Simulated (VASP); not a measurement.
# Which native defect does TiAs form most easily?, part 6 of 6

Wanted: a map of the native defects of TiAs, all in one supercell and at one level. The start is a cell from a database of measured crystal structures.

VASP 6.6.1, plane waves and PAW; the level of theory is named at each step.

So far, formation energy of the neutral defect (eV): step 8 (this defect's formation energies, 31 atoms, defect vacancy …) 2.43; step 10 (Ti16As15, element As, defect As vacancy) 3.63.

The database entry behind the starting cell differs from later determinations by our own check (an axis about 2.0 % long against later determinations), so it need not match the best structure at ambient conditions.

**11. The defect cell, 32 atoms, defect Ti on the As site**

This step: PBEsol, spin-polarised, with small moments to start from; plane waves and PAW (Ti, As) (VASP 6.6.1).

System of this step: Ti17As15. The cell holds 32 atoms: 17 Ti and 15 As. Its edges and angles: a = 7.197 Å, b = 7.197 Å, c = 11.961 Å, α = 90.0°, β = 90.0°, γ = 120.0°. It derives from TiAs. Nearest the centre at fractional (0.333, 0.167, 0.250): Ti1 at 0.00 Å, Ti14 at 2.61 Å, Ti6 at 2.61 Å, Ti15 at 2.61 Å, Ti7 at 2.61 Å, Ti8 at 2.61 Å, Ti16 at 2.61 Å, As18 at 3.60 Å.

Contents of INCAR:

```
SYSTEM = Ti17As15
PREC = Normal
ENCUT = 300
EDIFF = 1E-05
NELM = 120
ISMEAR = 1
SIGMA = 0.2
LREAL = Auto
ALGO = Fast
GGA = PS
NBANDS = 96
ISPIN = 2
MAGMOM = 0.6 0 0 0 0 0.6 0.6 0 0 0 0 0 0 0.6 0 0 0 0 0 0 0 0 0 0 0 0 0 0 0 0 0 0
LASPH = .TRUE.
LMAXMIX = 4
LORBIT = 11
LWAVE = .FALSE.
LCHARG = .TRUE.
KPAR = 4
NCORE = 2
IBRION = 2
NSW = 50
ISIF = 2
EDIFFG = -0.03
POTIM = 0.4
MAXMIX = 40
ISYM = 2
```

Contents of POSCAR:

```
Ti17As15
1.0
    7.1968045060      0.0000000000      0.0000000000
   -3.5984022530      6.2326155282      0.0000000000
    0.0000000000      0.0000000000     11.9612722151
Ti As
17 15
Direct
    0.3333333300      0.1666666700      0.2500000000
    0.3333333300      0.1666666700      0.8826302600
    0.3333333300      0.6666666700      0.8826302600
    0.8333333300      0.1666666700      0.8826302600
    0.8333333300      0.6666666700      0.8826302600
    0.1666666700      0.3333333300      0.3826302600
    0.1666666700      0.8333333300      0.3826302600
    0.6666666700      0.3333333300      0.3826302600
    0.6666666700      0.8333333300      0.3826302600
    0.3333333300      0.1666666700      0.6173697400
    0.3333333300      0.6666666700      0.6173697400
    0.8333333300      0.1666666700      0.6173697400
    0.8333333300      0.6666666700      0.6173697400
    0.1666666700      0.3333333300      0.1173697400
    0.1666666700      0.8333333300      0.1173697400
    0.6666666700      0.3333333300      0.1173697400
    0.6666666700      0.8333333300      0.1173697400
    0.3333333300      0.6666666700      0.2500000000
    0.8333333300      0.1666666700      0.2500000000
    0.8333333300      0.6666666700      0.2500000000
    0.1666666700      0.3333333300      0.7500000000
    0.1666666700      0.8333333300      0.7500000000
    0.6666666700      0.3333333300      0.7500000000
    0.6666666700      0.8333333300      0.7500000000
    0.0000000000      0.0000000000      0.5000000000
    0.0000000000      0.5000000000      0.5000000000
    0.5000000000      0.0000000000      0.5000000000
    0.5000000000      0.5000000000      0.5000000000
    0.0000000000      0.0000000000      0.0000000000
    0.0000000000      0.5000000000      0.0000000000
    0.5000000000      0.0000000000      0.0000000000
    0.5000000000      0.5000000000      0.0000000000
```

Contents of KPOINTS:

```
Automatic mesh
0
Gamma
4 4 2
0 0 0
```

Potentials, in the order of the species: Ti and As (PBE family, release 64).

On the command line:

```sh
> mpirun -np 8 vasp_std
```

What it wrote:

```text
[banner, memory and clock lines left out]
running    8 mpi-ranks, on    1 nodes
[...]
[... a notice as in an earlier step ...]

 LDA part: xc-table for (Slater+PW92), standard interpolation
 POSCAR, INCAR and KPOINTS ok, starting setup
[...]
entering main loop
       N       E                     dE             d eps       ncg     rms          rms(c)
DAV:   1     0.741510238114E+03    0.74151E+03   -0.33948E+04  7680   0.840E+02
DAV:   2    -0.108811505169E+03   -0.85032E+03   -0.81406E+03  7680   0.250E+02
DAV:   3    -0.268953774904E+03   -0.16014E+03   -0.15528E+03 11008   0.102E+02
DAV:   4    -0.277144142714E+03   -0.81904E+01   -0.81075E+01 10008   0.250E+01
[...]
RMM:  23    -0.243822357104E+03   -0.11576E-03   -0.83310E-04  9235   0.592E-02    0.490E-02
RMM:  24    -0.243822356933E+03    0.17050E-06   -0.10816E-04  7761   0.288E-02    0.463E-02
RMM:  25    -0.243822358088E+03   -0.11547E-05   -0.47474E-05  6495   0.148E-02
   1 F= -.24382236E+03 E0= -.24381489E+03  d E =-.243822E+03  mag=     0.0389
[... from here on, the cycles between the ionic steps are left out ...]
   2 F= -.24389126E+03 E0= -.24388481E+03  d E =-.688988E-01  mag=    -0.0028
   3 F= -.24391361E+03 E0= -.24390805E+03  d E =-.912490E-01  mag=    -0.0023
   4 F= -.24394244E+03 E0= -.24393741E+03  d E =-.288330E-01  mag=     0.0060
   5 F= -.24397890E+03 E0= -.24397497E+03  d E =-.652888E-01  mag=     0.0114
   6 F= -.24394734E+03 E0= -.24394532E+03  d E =-.337286E-01  mag=     0.0133
   7 F= -.24398403E+03 E0= -.24398070E+03  d E =-.704220E-01  mag=     0.0066
   8 F= -.24399183E+03 E0= -.24398866E+03  d E =-.780167E-02  mag=    -0.0135
   9 F= -.24399295E+03 E0= -.24398986E+03  d E =-.891897E-02  mag=    -0.0178
  10 F= -.24399479E+03 E0= -.24399212E+03  d E =-.184152E-02  mag=    -0.0176
  11 F= -.24399479E+03 E0= -.24399212E+03  d E =-.183841E-02  mag=    -0.0159
  12 F= -.24399541E+03 E0= -.24399298E+03  d E =-.627685E-03  mag=    -0.0075
 trial-energy change:   -0.000628  1 .order   -0.000628   -0.001060   -0.000195
 step:   2.6685(harm=  2.6685)  dis= 0.00378  next Energy=  -243.995436 (dE=-0.649E-03)
 reached required accuracy - stopping structural energy minimisation
```

It took 15 min on 8 MPI ranks of Intel Xeon Platinum 8259CL at 2.50GHz (Skylake/Cascade Lake), shared host; peak memory 3.4 GiB; 1.6 h of CPU time.

OUTCAR, selected parts (step 11):

```text
  Total        2.8458683      2.8474520      5.5105865      0.0014430     -0.0004038     -0.0001519
  in kB        8.4984155      8.5031450     16.4558755      0.0043092     -0.0012059     -0.0004538
  external PRESSURE =      11.1524787 kB  Pullay stress =       0.0000000 kB

 POSITION                                       TOTAL-FORCE (eV/Angst)
 -----------------------------------------------------------------------------------
      1.79931      1.03879      2.99032         0.000086      0.000304     -0.000136
      1.79923      1.03875     10.54525        -0.000065      0.000126     -0.002139
      0.04185      4.17925     10.54587        -0.005392     -0.003164      0.000016
      5.39760      0.99043     10.54587        -0.000044      0.006416      0.000269
      3.55654      4.17924     10.54588         0.005486     -0.003241      0.000002
     -0.07416      2.12034      4.61902        -0.006346      0.003730     -0.006615
     -1.79923      5.10821      4.61904         0.000039     -0.007324     -0.006165
      3.67256      2.12037      4.61907         0.006304      0.003672     -0.006623
      1.79921      5.19384      4.59170        -0.000179      0.000152      0.000938
      1.79919      1.03880      7.39667         0.000014     -0.000100      0.001723
      0.04185      4.17924      7.39605        -0.005527     -0.003170     -0.000536
      5.39759      0.99045      7.39603         0.000024      0.006334      0.000149
      3.55655      4.17923      7.39605         0.005351     -0.003066     -0.000238
     -0.07417      2.12035      1.36161        -0.006284      0.003528      0.006437
[...]
-----------------------------------------------------------------------------------
    total drift:                               -0.000014      0.000065     -0.000088

  FREE ENERGIE OF THE ION-ELECTRON SYSTEM (eV)
  ---------------------------------------------------
  free  energy   TOTEN  =      -243.9954141483 eV

  energy  without entropy=     -243.9881085785  energy(sigma->0) =     -243.99297896

 magnetization (x)
# of ion       s       p       d       tot
------------------------------------------
    1       -0.000  -0.000  -0.006  -0.007
    2       -0.000  -0.000  -0.000  -0.000
    3       -0.000  -0.000  -0.000  -0.000
    4       -0.000  -0.000  -0.000  -0.000
    5       -0.000  -0.000  -0.000  -0.001
    6       -0.000  -0.000   0.000   0.000
    7       -0.000  -0.000   0.000   0.000
    8       -0.000  -0.000   0.000   0.000
    9        0.000   0.000   0.000   0.000
   10       -0.000  -0.000  -0.000  -0.000
   11       -0.000  -0.000  -0.000  -0.000
   12       -0.000  -0.000  -0.000  -0.000
   13       -0.000  -0.000  -0.000  -0.000
[...]
--------------------------------------------------
tot         -0.000  -0.001  -0.008  -0.009

[... 2 parts as in an earlier step ...]

[... 2 further parts left out ...]
[key lines of the parts left out:]
E-fermi :   5.2718
```

The steps of the relaxation:

| step | energy less that of the first step (eV) | largest force (eV/Å) |
| --- | --- | --- |
| 1 | 0.0000 | 0.5324 |
| 2 | -0.0689 | 0.3346 |
| 3 | -0.0912 | 0.5322 |
| 4 | -0.1201 | 0.4188 |
| 5 | -0.1565 | 0.1733 |
| 6 | -0.1250 | 0.3196 |
| 7 | -0.1617 | 0.1171 |
| 8 | -0.1695 | 0.0598 |
| 9 | -0.1706 | 0.0666 |
| 10 | -0.1724 | 0.0326 |
| 11 | -0.1724 | 0.0324 |
| 12 | -0.1731 | 0.0114 |

The atoms that moved most (Å):

```csv
atom,dx,dy,dz,length
Ti16,0.074,0.043,-0.042,0.096
Ti8,0.074,0.043,0.042,0.096
Ti15,0.000,-0.086,-0.042,0.096
Ti7,0.000,-0.086,0.042,0.096
Ti14,-0.074,0.043,-0.042,0.096
Ti6,-0.074,0.043,0.042,0.095
As30,0.000,0.000,-0.086,0.086
As26,0.000,0.000,0.086,0.086
```

Final coordinates:

```
Ti As
1.0
     7.19680    0.00000    0.00000
    -3.59840    6.23262    0.00000
     0.00000    0.00000   11.96127
Ti As
17 15
Cartesian
  1.7993 1.0388 2.9903
  1.7992 1.0387 10.5453
  0.0419 4.1792 10.5459
  5.3976 0.9904 10.5459
  3.5565 4.1792 10.5459
  -0.0742 2.1203 4.6190
  -1.7992 5.1082 4.6190
  3.6726 2.1204 4.6191
  1.7992 5.1938 4.5917
  1.7992 1.0388 7.3967
  0.0418 4.1792 7.3961
  5.3976 0.9904 7.3960
  3.5565 4.1792 7.3961
  -0.0742 2.1203 1.3616
  -1.7992 5.1082 1.3616
  3.6726 2.1204 1.3616
  1.7992 5.1938 1.3889
  -0.0075 4.1507 2.9903
  5.3976 1.0474 2.9903
  3.6059 4.1507 2.9903
  0.0008 2.0770 8.9710
  -1.7992 5.1948 8.9710
  3.5976 2.0770 8.9710
  1.7992 5.1939 8.9709
  0.0114 0.0066 5.9684
  -1.7992 3.1163 6.0670
  3.5870 0.0066 5.9684
  1.7992 3.1031 5.9684
  0.0114 0.0066 0.0122
  -1.7992 3.1163 -0.0864
  3.5870 0.0066 0.0122
  1.7992 3.1031 0.0122
```

Spin moment in the PAW sphere by element, in μB:

| element | atoms | mean | spread (r.m.s.) | least | largest |
| --- | --- | --- | --- | --- | --- |
| Ti | 17 | -0.0005 | 0.0016 | -0.0070 | 0.0000 |
| As | 15 | 0.0000 | 0.0000 | 0.0000 | 0.0000 |

The atoms nearest the centre:

```csv
atom,distance (Å),spin moment in the PAW sphere (μB)
Ti1,0.00,-0.0070
Ti6,2.71,0.0000
Ti14,2.71,0.0000
Ti7,2.71,0.0000
Ti15,2.71,0.0000
Ti8,2.71,0.0000
Ti16,2.71,0.0000
As19,3.60,0.0000
As20,3.60,0.0000
As18,3.60,0.0000
As28,3.62,0.0000
As31,3.62,0.0000
As32,3.62,0.0000
As27,3.62,0.0000
```

The run ended after 12 ionic steps, 0.173 eV below its first step, once the forces on the free atoms met EDIFFG = -0.03.

The 6 first neighbours (Ti) lie 2.61 Å from the site in the perfect crystal and 2.71 Å on average after the relaxation (+3.6 %).

**12. Energies of this defect, 32 atoms, defect substitution, element As**

This step: point defect, PBEsol; plane waves and PAW (VASP 6.6.1).

No new run; the numbers come from the runs before.

Formation energy:

| formation energy (eV) | largest move (Å) |
| --- | --- |
| 4.5 | 0.09553 |

The formation energy is the energy of the relaxed defect cell less that of the perfect cell, with each removed atom booked to its reference and each added atom taken from it.

References, in eV an atom: As -5.112 (crystal R-3m) and Ti -8.282 (crystal P6_3/mmc). They were run at the supercell's cutoff and functional, without U, and count each element from its own phase.

**13. Relaxing the defect, 32 atoms, defect As on the Ti site**

This step: PBEsol; plane waves and PAW (As, Ti) (VASP 6.6.1).

System of this step: Ti15As17. The cell holds 32 atoms: 17 As and 15 Ti. Cell: a = 7.197 Å, b = 7.197 Å, c = 11.961 Å, α = 90.0°, β = 90.0°, γ = 120.0°. It derives from TiAs. Nearest the centre at fractional (0.333, 0.167, 0.883): As17 at 0.00 Å, As15 at 2.51 Å, As16 at 2.51 Å, As13 at 2.51 Å, As5 at 2.61 Å, As6 at 2.61 Å, As7 at 2.61 Å, Ti25 at 3.17 Å.

Contents of INCAR:

```
SYSTEM = Ti15As17
PREC = Normal
ENCUT = 300
EDIFF = 1E-05
NELM = 120
ISMEAR = 1
SIGMA = 0.2
LREAL = Auto
ALGO = Fast
GGA = PS
NBANDS = 96
LASPH = .TRUE.
LORBIT = 11
LWAVE = .FALSE.
LCHARG = .TRUE.
KPAR = 4
NCORE = 2
IBRION = 2
NSW = 50
ISIF = 2
EDIFFG = -0.03
POTIM = 0.4
MAXMIX = 40
ISYM = 2
```

Contents of POSCAR:

```
Ti15As17
1.0
    7.1968045060      0.0000000000      0.0000000000
   -3.5984022530      6.2326155282      0.0000000000
    0.0000000000      0.0000000000     11.9612722151
As Ti
17 15
Direct
    0.3333333300      0.1666666700      0.2500000000
    0.3333333300      0.6666666700      0.2500000000
    0.8333333300      0.1666666700      0.2500000000
    0.8333333300      0.6666666700      0.2500000000
    0.1666666700      0.3333333300      0.7500000000
    0.1666666700      0.8333333300      0.7500000000
    0.6666666700      0.3333333300      0.7500000000
    0.6666666700      0.8333333300      0.7500000000
    0.0000000000      0.0000000000      0.5000000000
    0.0000000000      0.5000000000      0.5000000000
    0.5000000000      0.0000000000      0.5000000000
    0.5000000000      0.5000000000      0.5000000000
    0.0000000000      0.0000000000      0.0000000000
    0.0000000000      0.5000000000      0.0000000000
    0.5000000000      0.0000000000      0.0000000000
    0.5000000000      0.5000000000      0.0000000000
    0.3333333300      0.1666666700      0.8826302600
    0.3333333300      0.6666666700      0.8826302600
    0.8333333300      0.1666666700      0.8826302600
    0.8333333300      0.6666666700      0.8826302600
    0.1666666700      0.3333333300      0.3826302600
    0.1666666700      0.8333333300      0.3826302600
    0.6666666700      0.3333333300      0.3826302600
    0.6666666700      0.8333333300      0.3826302600
    0.3333333300      0.1666666700      0.6173697400
    0.3333333300      0.6666666700      0.6173697400
    0.8333333300      0.1666666700      0.6173697400
    0.8333333300      0.6666666700      0.6173697400
    0.1666666700      0.3333333300      0.1173697400
    0.1666666700      0.8333333300      0.1173697400
    0.6666666700      0.3333333300      0.1173697400
    0.6666666700      0.8333333300      0.1173697400
```

KPOINTS is that of step 11.

Potentials, in the order of the species: As and Ti (PBE family, release 64).

On the command line:

```sh
> mpirun -np 8 vasp_std
```

What it wrote:

```text
[... set-up lines as in an earlier step ...]
 entering main loop
       N       E                     dE             d eps       ncg     rms          rms(c)
DAV:   1     0.772980464272E+03    0.77298E+03   -0.34739E+04  1536   0.851E+02
DAV:   2    -0.955028232269E+02   -0.86848E+03   -0.83408E+03  1536   0.253E+02
DAV:   3    -0.262213636797E+03   -0.16671E+03   -0.16231E+03  2152   0.103E+02
DAV:   4    -0.270651374798E+03   -0.84377E+01   -0.83520E+01  1992   0.251E+01
[...]
RMM:  24    -0.238222683819E+03    0.73490E-04   -0.51564E-04  1683   0.570E-02    0.793E-02
RMM:  25    -0.238222591649E+03    0.92169E-04   -0.30777E-04  1577   0.414E-02    0.434E-02
RMM:  26    -0.238222591794E+03   -0.14475E-06   -0.70497E-05  1424   0.212E-02
   1 F= -.23822259E+03 E0= -.23821204E+03  d E =-.238223E+03
[... from here on, the cycles between the ionic steps are left out ...]
   2 F= -.23839688E+03 E0= -.23838853E+03  d E =-.174292E+00
   3 F= -.23864806E+03 E0= -.23864681E+03  d E =-.425466E+00
   4 F= -.23878839E+03 E0= -.23878741E+03  d E =-.140333E+00
   5 F= -.23894221E+03 E0= -.23894096E+03  d E =-.294150E+00
   6 F= -.23894431E+03 E0= -.23894296E+03  d E =-.296252E+00
   7 F= -.23900489E+03 E0= -.23900295E+03  d E =-.605753E-01
   8 F= -.23901776E+03 E0= -.23901542E+03  d E =-.734517E-01
   9 F= -.23903371E+03 E0= -.23903138E+03  d E =-.159474E-01
  10 F= -.23903955E+03 E0= -.23903722E+03  d E =-.217935E-01
  11 F= -.23904358E+03 E0= -.23904100E+03  d E =-.402633E-02
  12 F= -.23904388E+03 E0= -.23904120E+03  d E =-.432390E-02
  13 F= -.23904531E+03 E0= -.23904246E+03  d E =-.142858E-02
  14 F= -.23904549E+03 E0= -.23904256E+03  d E =-.160641E-02
[...]
reached required accuracy - stopping structural energy minimisation
```

Elapsed: 5.1 min, on 8 MPI ranks; peak memory 1.9 GiB.

OUTCAR, selected parts (step 13):

```text
  Total        5.1417128      5.1417128      7.0303079     -0.0000000      0.0000000     -0.0000000
  in kB       15.3543337     15.3543337     20.9941121     -0.0000000      0.0000000     -0.0000000
  external PRESSURE =      17.2342599 kB  Pullay stress =       0.0000000 kB

 POSITION                                       TOTAL-FORCE (eV/Angst)
 -----------------------------------------------------------------------------------
      1.79920      1.03877      3.02190         0.000000      0.000000     -0.006088
      0.02033      4.16681      3.01458        -0.000003     -0.000001     -0.007642
      5.39760      1.01530      3.01458         0.000000      0.000003     -0.007642
      3.57807      4.16681      3.01458         0.000003     -0.000001     -0.007642
     -0.12830      2.15161      8.95602         0.002906     -0.001678      0.001993
     -1.79920      5.04570      8.95602        -0.000000      0.003356      0.001993
      3.72670      2.15161      8.95602        -0.002906     -0.001678      0.001993
      1.79920      5.19385      9.00869         0.000000      0.000000      0.022581
      0.00955      0.00552      5.96229         0.012948      0.007476     -0.016603
     -1.79920      3.11631      5.99875         0.000000      0.000000      0.012124
      3.58885      0.00552      5.96229        -0.012948      0.007476     -0.016603
      1.79920      3.10527      5.96229         0.000000     -0.014951     -0.016603
      0.08979      0.05184      0.02074        -0.009810     -0.005664     -0.011360
     -1.79920      3.11631      0.02077         0.000000      0.000000      0.009321
[...]
-----------------------------------------------------------------------------------
    total drift:                                0.000100     -0.000063     -0.002035

  FREE ENERGIE OF THE ION-ELECTRON SYSTEM (eV)
  ---------------------------------------------------
  free  energy   TOTEN  =      -239.0454851475 eV

  energy  without entropy=     -239.0367103727  energy(sigma->0) =     -239.04256022

[... 3 parts as in an earlier step ...]

[... 1 further part left out ...]
[key lines of the parts left out:]
E-fermi :   5.5324
```

Step by step:

```csv
step,energy less that of the first step (eV),largest force (eV/Å)
1,0.0000,1.7614
2,-0.1743,1.6282
3,-0.4255,0.9762
4,-0.5658,0.8795
5,-0.7196,0.6478
6,-0.7217,0.6117
7,-0.7823,0.2861
8,-0.7952,0.3068
9,-0.8111,0.1476
10,-0.8170,0.1027
11,-0.8210,0.0579
12,-0.8213,0.0761
13,-0.8227,0.0329
14,-0.8229,0.0259
```

The atoms that moved most (Å):

```csv
atom,dx,dy,dz,length
As17,0.000,0.000,-0.534,0.534
As5,-0.128,0.074,-0.015,0.149
As7,0.128,0.074,-0.015,0.149
As6,0.000,-0.148,-0.015,0.149
As13,0.090,0.052,0.021,0.106
As16,0.000,-0.104,0.021,0.106
As15,-0.090,0.052,0.021,0.106
Ti20,-0.045,0.026,0.078,0.094
```

The relaxed structure:

```
As Ti
1.0
     7.19680    0.00000    0.00000
    -3.59840    6.23262    0.00000
     0.00000    0.00000   11.96127
As Ti
17 15
Direct
  0.33333 0.16667 0.25264
  0.33710 0.66855 0.25203
  0.83145 0.16290 0.25203
  0.83145 0.66855 0.25203
  0.15478 0.34522 0.74875
  0.15478 0.80956 0.74875
  0.69044 0.34522 0.74875
  0.66667 0.83333 0.75315
  0.00177 0.00089 0.49847
  0.00000 0.50000 0.50151
  0.49911 0.00089 0.49847
  0.49911 0.49823 0.49847
  0.01664 0.00832 0.00173
  0.00000 0.50000 0.00174
  0.49168 0.00832 0.00173
  0.49168 0.48336 0.00173
  0.33333 0.16667 0.83798
  0.34173 0.67086 0.88911
  0.82914 0.15827 0.88911
  0.82914 0.67086 0.88911
  0.16562 0.33438 0.38372
  0.16562 0.83124 0.38372
  0.66876 0.33438 0.38372
  0.66667 0.83333 0.38471
  0.33333 0.16667 0.61423
  0.34103 0.67052 0.61568
  0.82948 0.15897 0.61568
  0.82948 0.67052 0.61568
  0.16405 0.33595 0.12233
  0.16405 0.82810 0.12233
  0.67190 0.33595 0.12233
  0.66667 0.83333 0.11856
```

The run ended after 14 ionic steps, 0.823 eV below its first step, once the forces on the free atoms met EDIFFG = -0.03.

As left its start by 0.53 Å, and its nearest neighbours now lie at 2.47, 2.47 and 2.47 Å.

**14. Energies of this defect, 32 atoms, defect substitution, element Ti**

This step: point defect, PBEsol; plane waves and PAW (VASP 6.6.1).

This step runs nothing: it gathers the runs above.

The formation energy is the energy of the relaxed defect cell less that of the perfect cell, with each removed atom booked to its reference and each added atom taken from it.

References, in eV an atom: As -5.112 (crystal R-3m) and Ti -8.282 (crystal P6_3/mmc). They were run at the supercell's cutoff and functional, without U, and count each element from its own phase.

**15. All defects in both limits**

This step: native point defects, PBEsol; plane waves and PAW (VASP 6.6.1).

Derived from the runs above.

Neutral cells; the limits come from the host's formation enthalpy alone. Formation energies:

```csv
defect,charge,"formation energy, Ti-rich (eV)","formation energy, As-rich (eV)",moment (μB)
Ti vacancy,0,2.431,0.492,no spin
As vacancy,0,1.693,3.632,no spin
Ti on the As site,0,2.562,6.439,-0.006275
As on the Ti site,0,5.049,1.171,no spin
```

**16. Summary of results**

* host formation enthalpy: -0.969 eV/atom

In the Ti-rich limit the cheapest defect is the As vacancy, at 1.69 eV. In the As-rich limit the cheapest defect is the Ti vacancy, at 0.49 eV. The supercell of 32 atoms is small. Potential shifts are not applied, only the charges listed were run, and a negative energy can also mean that the host's structure gives way. Each defect was run on one site, no other kinds were tried, and all belong to one structure, the phase of space group P6_3/mmc. The limits are set by the pure elements; where other compounds of the two lie between, the true range is narrower and the order of defects can differ.

[Lines on the potential files, build, host, timing and source positions are cut from VASP's logs without a mark.]

[Logs are printed without paths, hosts, clocks, repeated set-up lines and the standing remarks that a program may print on its own settings, such as how far it seeks lower states.]

[Hosts, paths, dates, database ids (printed as entryN), source tags and the programs' standing remarks are cut or masked in the printed files.]

[Runs that stopped without an error message from VASP are left out.]

[In band tables of VASP the shares of atoms and orbitals are scaled to a sum of 1 inside the atoms' spheres.]
